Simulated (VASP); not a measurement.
# Li14P2N6O3 (P-3) in VASP: electric field gradients with r2SCAN

Aim: the electric field gradients of Li14P2N6O3 with r2SCAN.

Everything below comes from runs of VASP 6.6.1. Logs are shortened: lines on timing, memory, paths and dates and some standing lists are left out, and cuts for length are marked.

## (1) The cell of the first run

Symmetry: P-3, No. 147, trigonal system. Conventional cell: a = 5.699 Å, b = 5.699 Å, c = 8.072 Å, α = 90.00°, β = 90.00°, γ = 120.00°. Within 2.7 Å of Li (site symmetry 1) lie 4 N at 2.03 to 2.14 Å and 6 Li at 2.34 to 2.68 Å and 1 P at 2.50 Å. Li (site symmetry 1) has 1 N at 1.99 Å and 3 O at 2.03 to 2.11 Å and 4 Li at 2.30 to 2.44 Å and 1 P at 2.57 Å within 2.6 Å. Li (site symmetry 3) has 1 O at 2.02 Å and 3 N at 2.07 Å and 6 Li at 2.30 to 2.34 Å within 2.7 Å. P (site symmetry 3) has 3 N at 1.63 Å and 1 O at 1.78 Å within 2.2 Å. N (site symmetry 1) has 1 P at 1.63 Å and 6 Li at 1.99 to 2.14 Å within 2.2 Å. O (site symmetry 3) has 1 P at 1.78 Å and 6 Li at 2.08 to 2.11 Å within 2.4 Å. Within 2.7 Å of O (site symmetry -3) lie 8 Li at 2.02 to 2.03 Å.

## (2) Electric field gradients, r2SCAN

File POSCAR:

```
Li14P2N6O3
1.0
    5.6986377619      0.0000000000      0.0000000000
   -2.8493188809      4.9351650687      0.0000000000
    0.0000000000      0.0000000000      8.0720400000
Li P N O
14 2 6 3
Direct
    0.3784159900      0.0827249900      0.0910070000
    0.7043090000      0.6215840100      0.0910070000
    0.9172750100      0.2956910000      0.0910070000
    0.6215840100      0.9172750100      0.9089930000
    0.2956910000      0.3784159900      0.9089930000
    0.0827249900      0.7043090000      0.9089930000
    0.0429139900      0.3527569900      0.5891770000
    0.3098430000      0.9570860100      0.5891770000
    0.6472430100      0.6901570000      0.5891770000
    0.9570860100      0.6472430100      0.4108230000
    0.6901570000      0.0429139900      0.4108230000
    0.3527569900      0.3098430000      0.4108230000
    0.0000000000      0.0000000000      0.2496990000
    0.0000000000      0.0000000000      0.7503010000
    0.6666666667      0.3333333333      0.7740890000
    0.3333333333      0.6666666667      0.2259110000
    0.3768539900      0.0712799900      0.8258010000
    0.6944260000      0.6231460100      0.8258010000
    0.9287200100      0.3055740000      0.8258010000
    0.6231460100      0.9287200100      0.1741990000
    0.3055740000      0.3768539900      0.1741990000
    0.0712799900      0.6944260000      0.1741990000
    0.6666666667      0.3333333333      0.5536460000
    0.3333333333      0.6666666667      0.4463540000
    0.0000000000      0.0000000000      0.5000000000
```

File INCAR.step1:

```
PREC     = Accurate       # precision mode
ENCUT    = 520            # plane-wave cutoff, eV
ISMEAR   = -1             # smearing method
SIGMA    = 0.02           # smearing width, eV
LREAL    = Auto         
LASPH    = T              # aspherical terms in the spheres
NELM     = 100            # most SCF steps
NBANDS   = 68             # bands
GGA      = PE             # functional
ALGO     = Normal         # electronic algorithm
EDIFF    = 1E-4           # SCF threshold, eV
LWAVE    = T              # write WAVECAR
LCHARG   = F              # write CHGCAR
```

File INCAR.step2:

```
PREC     = Accurate       # precision mode
ENCUT    = 520            # plane-wave cutoff, eV
EDIFF    = 1E-8           # SCF threshold, eV
ISMEAR   = -1             # smearing method
SIGMA    = 0.02           # smearing width, eV
LREAL    = Auto         
LASPH    = T              # aspherical terms in the spheres
NELM     = 100            # most SCF steps
ALGO     = Normal         # electronic algorithm
ISIF     = 2              # what is computed and relaxed
LWAVE    = F              # write WAVECAR
LCHARG   = F              # write CHGCAR
METAGGA  = R2SCAN         # meta-GGA
LMIXTAU  = T            
LEFG     = T            
NBANDS   = 68             # bands
ISTART   = 1
```

File KPOINTS:

```
Automatic mesh
0
Gamma
  5 5 3
```

Potentials or basis: VASP PAW PBE potentials, release 64 (Li_sv, P, N, O).

Started as:

```
> cat potpaw_PBE.64/Li_sv/POTCAR potpaw_PBE.64/P/POTCAR potpaw_PBE.64/N/POTCAR potpaw_PBE.64/O/POTCAR > POTCAR
> cp INCAR.step1 INCAR
> mpirun -np 1 vasp_std > vasp.out
> cp INCAR.step2 INCAR
> mpirun -np 1 vasp_std > vasp.out
```

OUTCAR:

```text
PREC = Accurate
   ENCUT = 520
   EDIFF = 1E-8
   ISMEAR = -1
   LREAL = Auto
   LASPH = T
   NELM = 100
   ISIF = 2
   METAGGA = R2SCAN
   ISTART = 1

 ion  position               nearest neighbor table
   1  0.378  0.083  0.091-  21 2.03  20 2.10  22 2.13  17 2.14  13 2.34   5 2.45   6 2.45  16 2.50
                             4 2.50
   2  0.704  0.622  0.091-  22 2.03  21 2.10  20 2.13  18 2.14  13 2.34   4 2.45   6 2.45  16 2.50
                             5 2.50
   3  0.917  0.296  0.091-  20 2.03  22 2.10  21 2.13  19 2.14  13 2.34   4 2.45   5 2.45  16 2.50
                             6 2.50
   4  0.622  0.917  0.909-  18 2.03  17 2.10  19 2.13  20 2.14  14 2.34   2 2.45   3 2.45  15 2.50
                             1 2.50
   5  0.296  0.378  0.909-  19 2.03  18 2.10  17 2.13  21 2.14  14 2.34   1 2.45   3 2.45  15 2.50
                             2 2.50
   6  0.083  0.704  0.909-  17 2.03  19 2.10  18 2.13  22 2.14  14 2.34   1 2.45   2 2.45  15 2.50
                             3 2.50
   7  0.043  0.353  0.589-  19 1.99  25 2.03  24 2.08  23 2.11  14 2.30  11 2.38  12 2.38  10 2.44
                            15 2.57
   8  0.310  0.957  0.589-  17 1.99  25 2.03  24 2.08  23 2.11  14 2.30  12 2.38  10 2.38  11 2.44
                            15 2.57
   9  0.647  0.690  0.589-  18 1.99  25 2.03  24 2.08  23 2.11  14 2.30  11 2.38  10 2.38  12 2.44
[... 10 lines left out ...]
                             5 2.34   4 2.34
  15  0.667  0.333  0.774-  19 1.63  17 1.63  18 1.63  23 1.78   4 2.50   6 2.50   5 2.50   7 2.57
                             8 2.57   9 2.57
  16  0.333  0.667  0.226-  22 1.63  20 1.63  21 1.63  24 1.78   1 2.50   3 2.50   2 2.50  10 2.57
                            11 2.57  12 2.57
  17  0.377  0.071  0.826-  15 1.63   8 1.99   6 2.03  14 2.07   4 2.10   5 2.13   1 2.14
  18  0.694  0.623  0.826-  15 1.63   9 1.99   4 2.03  14 2.07   5 2.10   6 2.13   2 2.14
  19  0.929  0.306  0.826-  15 1.63   7 1.99   5 2.03  14 2.07   6 2.10   4 2.13   3 2.14
  20  0.623  0.929  0.174-  16 1.63  11 1.99   3 2.03  13 2.07   1 2.10   2 2.13   4 2.14
  21  0.306  0.377  0.174-  16 1.63  12 1.99   1 2.03  13 2.07   2 2.10   3 2.13   5 2.14
  22  0.071  0.694  0.174-  16 1.63  10 1.99   2 2.03  13 2.07   3 2.10   1 2.13   6 2.14
  23  0.667  0.333  0.554-  15 1.78  11 2.08  10 2.08  12 2.08   7 2.11   8 2.11   9 2.11
  24  0.333  0.667  0.446-  16 1.78   8 2.08   7 2.08   9 2.08  10 2.11  11 2.11  12 2.11
  25  0.000  0.000  0.500-  13 2.02  14 2.02   7 2.03  10 2.03   9 2.03  12 2.03  11 2.03   8 2.03

  LATTYP: Found a hexagonal cell.
 ALAT       =     5.6986377619
 C/A-ratio  =     1.4164858932

  Lattice vectors:

 A1 = (   5.6986377619,   0.0000000000,   0.0000000000)
 A2 = (  -2.8493188809,   4.9351650687,   0.0000000000)
 A3 = (   0.0000000000,   0.0000000000,   8.0720400000)

Analysis of symmetry for initial positions (statically):
=====================================================================
 Subroutine PRICEL returns:
 Original cell was already a primitive cell.

 Routine SETGRP: Setting up the symmetry group for a
 hexagonal supercell.

 Subroutine GETGRP returns: Found  6 space group operations
 (whereof  6 operations were pure point group operations)
 out of a pool of 24 trial point group operations.

The static configuration has the point symmetry S_6 .

Analysis of symmetry for dynamics (positions and initial velocities):
=====================================================================
 Subroutine PRICEL returns:
 Original cell was already a primitive cell.

 Routine SETGRP: Setting up the symmetry group for a
 hexagonal supercell.

 Subroutine GETGRP returns: Found  6 space group operations
 (whereof  6 operations were pure point group operations)
 out of a pool of 24 trial point group operations.

The dynamic configuration has the point symmetry S_6 .

 Subroutine INISYM returns: Found  6 space group operations
 (whereof  6 operations are pure point group operations),
 and found     1 'primitive' translations

----------------------------------------------------------------------------------------

                                     Primitive cell

  volume of cell :     227.0158

  direct lattice vectors                    reciprocal lattice vectors
     5.698637762  0.000000000  0.000000000     0.175480534  0.101313734  0.000000000
    -2.849318881  4.935165069  0.000000000     0.000000000  0.202627468  0.000000000
[... 131 lines left out ...]
   NELECT =     100.0000    total number of electrons
   NUPDOWN=      -1.0000    fix difference up-down
   EMIN   =  10.00;   EMAX   =-10.00  energy-range for DOS
   EFERMI =   0.00;   METHOD = LEGACY
   ISMEAR =    -1;   SIGMA  =   0.02  broadening in eV -4-tet -1-fermi 0-gaus
   EFERMI_NEDOS =   21; number of points for ismear=-14 and -15
   IALGO  =     38    algorithm
   IMIX   =      4    mixing-type and parameters
     AMIX     =   0.40;   BMIX     =  1.00
     AMIX_MAG =   1.60;   BMIX_MAG =  1.00
  volume/ion in A,a.u.               =       9.08        61.28
  Fermi-wavevector in a.u.,A,eV,Ry     =   1.245631  2.353902 21.110761  1.551597
  Thomas-Fermi vector in A             =   2.379845
   LORBIT       =      0    0 simple, 1 ext, 2 COOP (PROOUT), +10 PAW based schemes
   METAGGA = R2SCAN    functional components
   LHFCALC =     F    Hartree Fock is set to
   AEXX    =    0.0000 exact exchange contribution
   IVDW    =     0    specifies the selected vdW correction
   LEPSILON=     F    determine dielectric tensor
   LRPA    =     F    only Hartree local field effects (RPA)
 non-spin polarized calculation
  energy-cutoff  :      520.00
  volume of cell :      227.02
 maximum number of plane-waves:      6162
 NGX is ok and might be reduce to    42
   NGX = 21   NGY = 21   NGZ = 31

 number of electron     100.0000026 magnetization

 Free energy of the ion-electron system (eV)
  ---------------------------------------------------
  ext. energy  EPLUGINS =         0.00000000
  ---------------------------------------------------
  free energy    TOTEN  =      -157.37453943 eV

  energy without entropy =     -157.37453943  energy(sigma->0) =     -157.37453943

 E-fermi :   3.5942     XC(G=0): -10.3244

 val. band max:        3.0398366694   @ k =  -0.2000  -0.4000   0.3333
 cond. band min:       7.2807710187   @ k =   0.0000   0.0000   0.0000
 fundamental gap:      4.2409343493
 Fermi energy:         3.5942252809

 k-point     1 :       0.0000    0.0000    0.0000
  band No.  band energies     occupation
      1     -43.1066      2.00000
      2     -43.0405      2.00000
      3     -43.0404      2.00000
      4     -43.0336      2.00000
      5     -43.0335      2.00000
      6     -42.9949      2.00000
[... 899 lines left out ...]
     61      11.3983      0.00000
     62      11.9151      0.00000
 [bands above 62 left out]

------------------------ aborting loop because EDIFF is reached ----------------------------------------

  FORCE on cell =-STRESS in cart. coord.  units (eV):
  Direction    XX          YY          ZZ          XY          YZ          ZX
  --------------------------------------------------------------------------------------
  -------------------------------------------------------------------------------------
  Total       -6.3447078     -6.3447078     -6.0320332     -0.0000053     -0.0000000     -0.0000000
  in kB      -44.7781525    -44.7781525    -42.5714325     -0.0000376     -0.0000000     -0.0000000
  external PRESSURE =     -44.0425792 kB  Pullay stress =       0.0000000 kB

 VOLUME and BASIS-vectors are now :
 -----------------------------------------------------------------------------
  energy-cutoff  :      520.00
  volume of cell :      227.02
      direct lattice vectors                 reciprocal lattice vectors
     5.698637762  0.000000000  0.000000000     0.175480534  0.101313734  0.000000000
    -2.849318881  4.935165069  0.000000000     0.000000000  0.202627468  0.000000000
     0.000000000  0.000000000  8.072040000     0.000000000  0.000000000  0.123884421

 POSITION                                       TOTAL-FORCE (eV/Angst)
 -----------------------------------------------------------------------------------
      1.92075      0.40826      0.73461        -0.006697     -0.061426      0.000772
      2.24251      3.06762      0.73461        -0.049848      0.036513      0.000772
      4.38470      1.45928      0.73461         0.056545      0.024913      0.000772
      0.92857      4.52690      7.33743         0.006697      0.061426     -0.000772
      0.60681      1.86755      7.33743         0.049848     -0.036513     -0.000772
     -1.53538      3.47588      7.33743        -0.056545     -0.024913     -0.000772
[... 17 lines left out ...]
     -0.00000      3.29011      3.60299         0.000000     -0.000000     -0.246877
      0.00000      0.00000      4.03602         0.000000     -0.000000      0.000000
 -----------------------------------------------------------------------------------
    total drift:                                0.000000     -0.000000     -0.000000

  FREE ENERGIE OF THE ION-ELECTRON SYSTEM (eV)
  ---------------------------------------------------
  free  energy   TOTEN  =      -157.3745394303 eV

  energy  without entropy=     -157.3745394303  energy(sigma->0) =     -157.37453943

 Electric field gradients (V/A^2)
---------------------------------------------------------------------
 ion       V_xx      V_yy      V_zz      V_xy      V_xz      V_yz
---------------------------------------------------------------------
   1       0.011     0.239    -0.250     0.621    -0.189    -0.160
   2      -0.355     0.606    -0.251    -0.420    -0.044     0.243
   3       0.729    -0.480    -0.249    -0.217     0.232    -0.084
   4       0.011     0.239    -0.250     0.621    -0.189    -0.160
   5      -0.355     0.606    -0.251    -0.420    -0.044     0.243
   6       0.729    -0.480    -0.249    -0.217     0.232    -0.084
[... 17 lines left out ...]
  24     -39.269   -39.274    78.543    -0.004    -0.001    -0.001
  25       6.184     6.179   -12.362    -0.004     0.000     0.000
---------------------------------------------------------------------

 Electric field gradients after diagonalization (V/A^2)
 (convention: |V_zz| > |V_xx| > |V_yy|)
----------------------------------------------------------------------
 ion       V_xx      V_yy      V_zz     asymmetry (V_yy - V_xx)/ V_zz
----------------------------------------------------------------------
   1      -0.515    -0.298     0.812       0.267
   2      -0.521    -0.298     0.819       0.273
   3      -0.525    -0.297     0.822       0.278
   4      -0.515    -0.298     0.812       0.267
   5      -0.521    -0.298     0.819       0.273
   6      -0.525    -0.297     0.822       0.278
[... 17 lines left out ...]
  24     -39.276   -39.267    78.543       0.000
  25       6.186     6.176   -12.362       0.001
----------------------------------------------------------------------

           NMR quadrupolar parameters

 Cq : quadrupolar parameter    Cq=e*Q*V_zz/h
 eta: asymmetry parameters     (V_yy - V_xx)/ V_zz
 Q  : nuclear electric quadrupole moment in mb (millibarn)
----------------------------------------------------------------------
 ion       Cq(MHz)       eta       Q (mb)
----------------------------------------------------------------------
   1       0.002       0.267       1.000
   2       0.002       0.273       1.000
   3       0.002       0.278       1.000
   4       0.002       0.267       1.000
   5       0.002       0.273       1.000
   6       0.002       0.278       1.000
[... 17 lines left out ...]
  24       0.190       0.000       1.000
  25      -0.030       0.001       1.000
----------------------------------------------------------------------
```

Wall time 27 min (1 thread of Intel Xeon Platinum 8259CL at 2.50GHz (Skylake/Cascade Lake), shared host); peak memory 0.42 GiB.

What came out:

```yaml
Free_energy: -157.3745 eV
Largest_force: 0.332 eV/Å
Band_gap_on_the_k_mesh: 4.24 eV (least direct gap 4.66 eV)
Largest_electric_field_gradient_by_atom: Li +0.8, +1.5, +0.2 (each value once); P +94.0; N +32.1; O +78.5, -12.4 (each value once) V/Å²
```

Forces on the atoms (eV/Å):
```
Li  -0.007 -0.061  0.001
Li  -0.050  0.037  0.001
Li   0.057  0.025  0.001
Li   0.007  0.061 -0.001
Li   0.050 -0.037 -0.001
Li  -0.057 -0.025 -0.001
Li  -0.037 -0.055 -0.032
Li  -0.029  0.060 -0.032
Li   0.066 -0.005 -0.032
Li   0.037  0.055  0.032
Li   0.029 -0.060  0.032
Li  -0.066  0.005  0.032
Li   0.000  0.000 -0.009
Li   0.000  0.000  0.009
P    0.000  0.000  0.037
P    0.000  0.000 -0.037
N    0.176  0.260 -0.108
N    0.138 -0.283 -0.108
N   -0.313  0.022 -0.108
N   -0.176 -0.260  0.108
N   -0.138  0.283  0.108
N    0.313 -0.022  0.108
O    0.000  0.000  0.247
O    0.000  0.000 -0.247
O    0.000  0.000  0.000
```

Levels at points of the mesh, in eV from the valence-band top:
| k point | band 46 | band 47 | band 48 | band 49 | band 50 | band 51 | band 52 | band 53 | band 54 | band 55 |
| --- | --- | --- | --- | --- | --- | --- | --- | --- | --- | --- |
| (0.00, 0.00, 0.00) | -0.62 | -0.57 | -0.57 | -0.52 | -0.52 | 4.24 | 4.85 | 5.76 | 6.44 | 6.44 |

Electric field gradients, principal values (V/Å²):
| atom | least | middle | greatest (by size) |
| --- | --- | --- | --- |
| 1 Li | -0.298 | -0.515 | 0.812 |
| 2 Li | -0.298 | -0.521 | 0.819 |
| 3 Li | -0.297 | -0.525 | 0.822 |
| 4 Li | -0.298 | -0.515 | 0.812 |
| 5 Li | -0.298 | -0.521 | 0.819 |
| 6 Li | -0.297 | -0.525 | 0.822 |
| 7 Li | -0.259 | -1.205 | 1.464 |
| 8 Li | -0.259 | -1.202 | 1.461 |
| 9 Li | -0.262 | -1.202 | 1.464 |
| 10 Li | -0.259 | -1.205 | 1.464 |
| 11 Li | -0.259 | -1.202 | 1.461 |
| 12 Li | -0.262 | -1.202 | 1.464 |
| 13 Li | -0.111 | -0.128 | 0.238 |
| 14 Li | -0.111 | -0.128 | 0.238 |
| 15 P | -46.997 | -46.998 | 93.995 |
| 16 P | -46.997 | -46.998 | 93.995 |
| 17 N | -11.742 | -20.405 | 32.147 |
| 18 N | -11.743 | -20.405 | 32.148 |
| 19 N | -11.743 | -20.405 | 32.148 |
| 20 N | -11.742 | -20.405 | 32.147 |
| 21 N | -11.743 | -20.405 | 32.148 |
| 22 N | -11.743 | -20.405 | 32.148 |
| 23 O | -39.267 | -39.276 | 78.543 |
| 24 O | -39.267 | -39.276 | 78.543 |
| 25 O | 6.176 | 6.186 | -12.362 |

Caveat: the cutoff is under 1.25 times the usual one of these potentials, so pressure, stress and relaxed cells hold a basis-set (Pulay) error; without QUAD_EFG the Cq values of the log hold for a quadrupole moment of 1 mb, not for the nuclei; the PAW data sets were made with another functional, which shifts forces and pressure a little. A k mesh can miss the band edges.
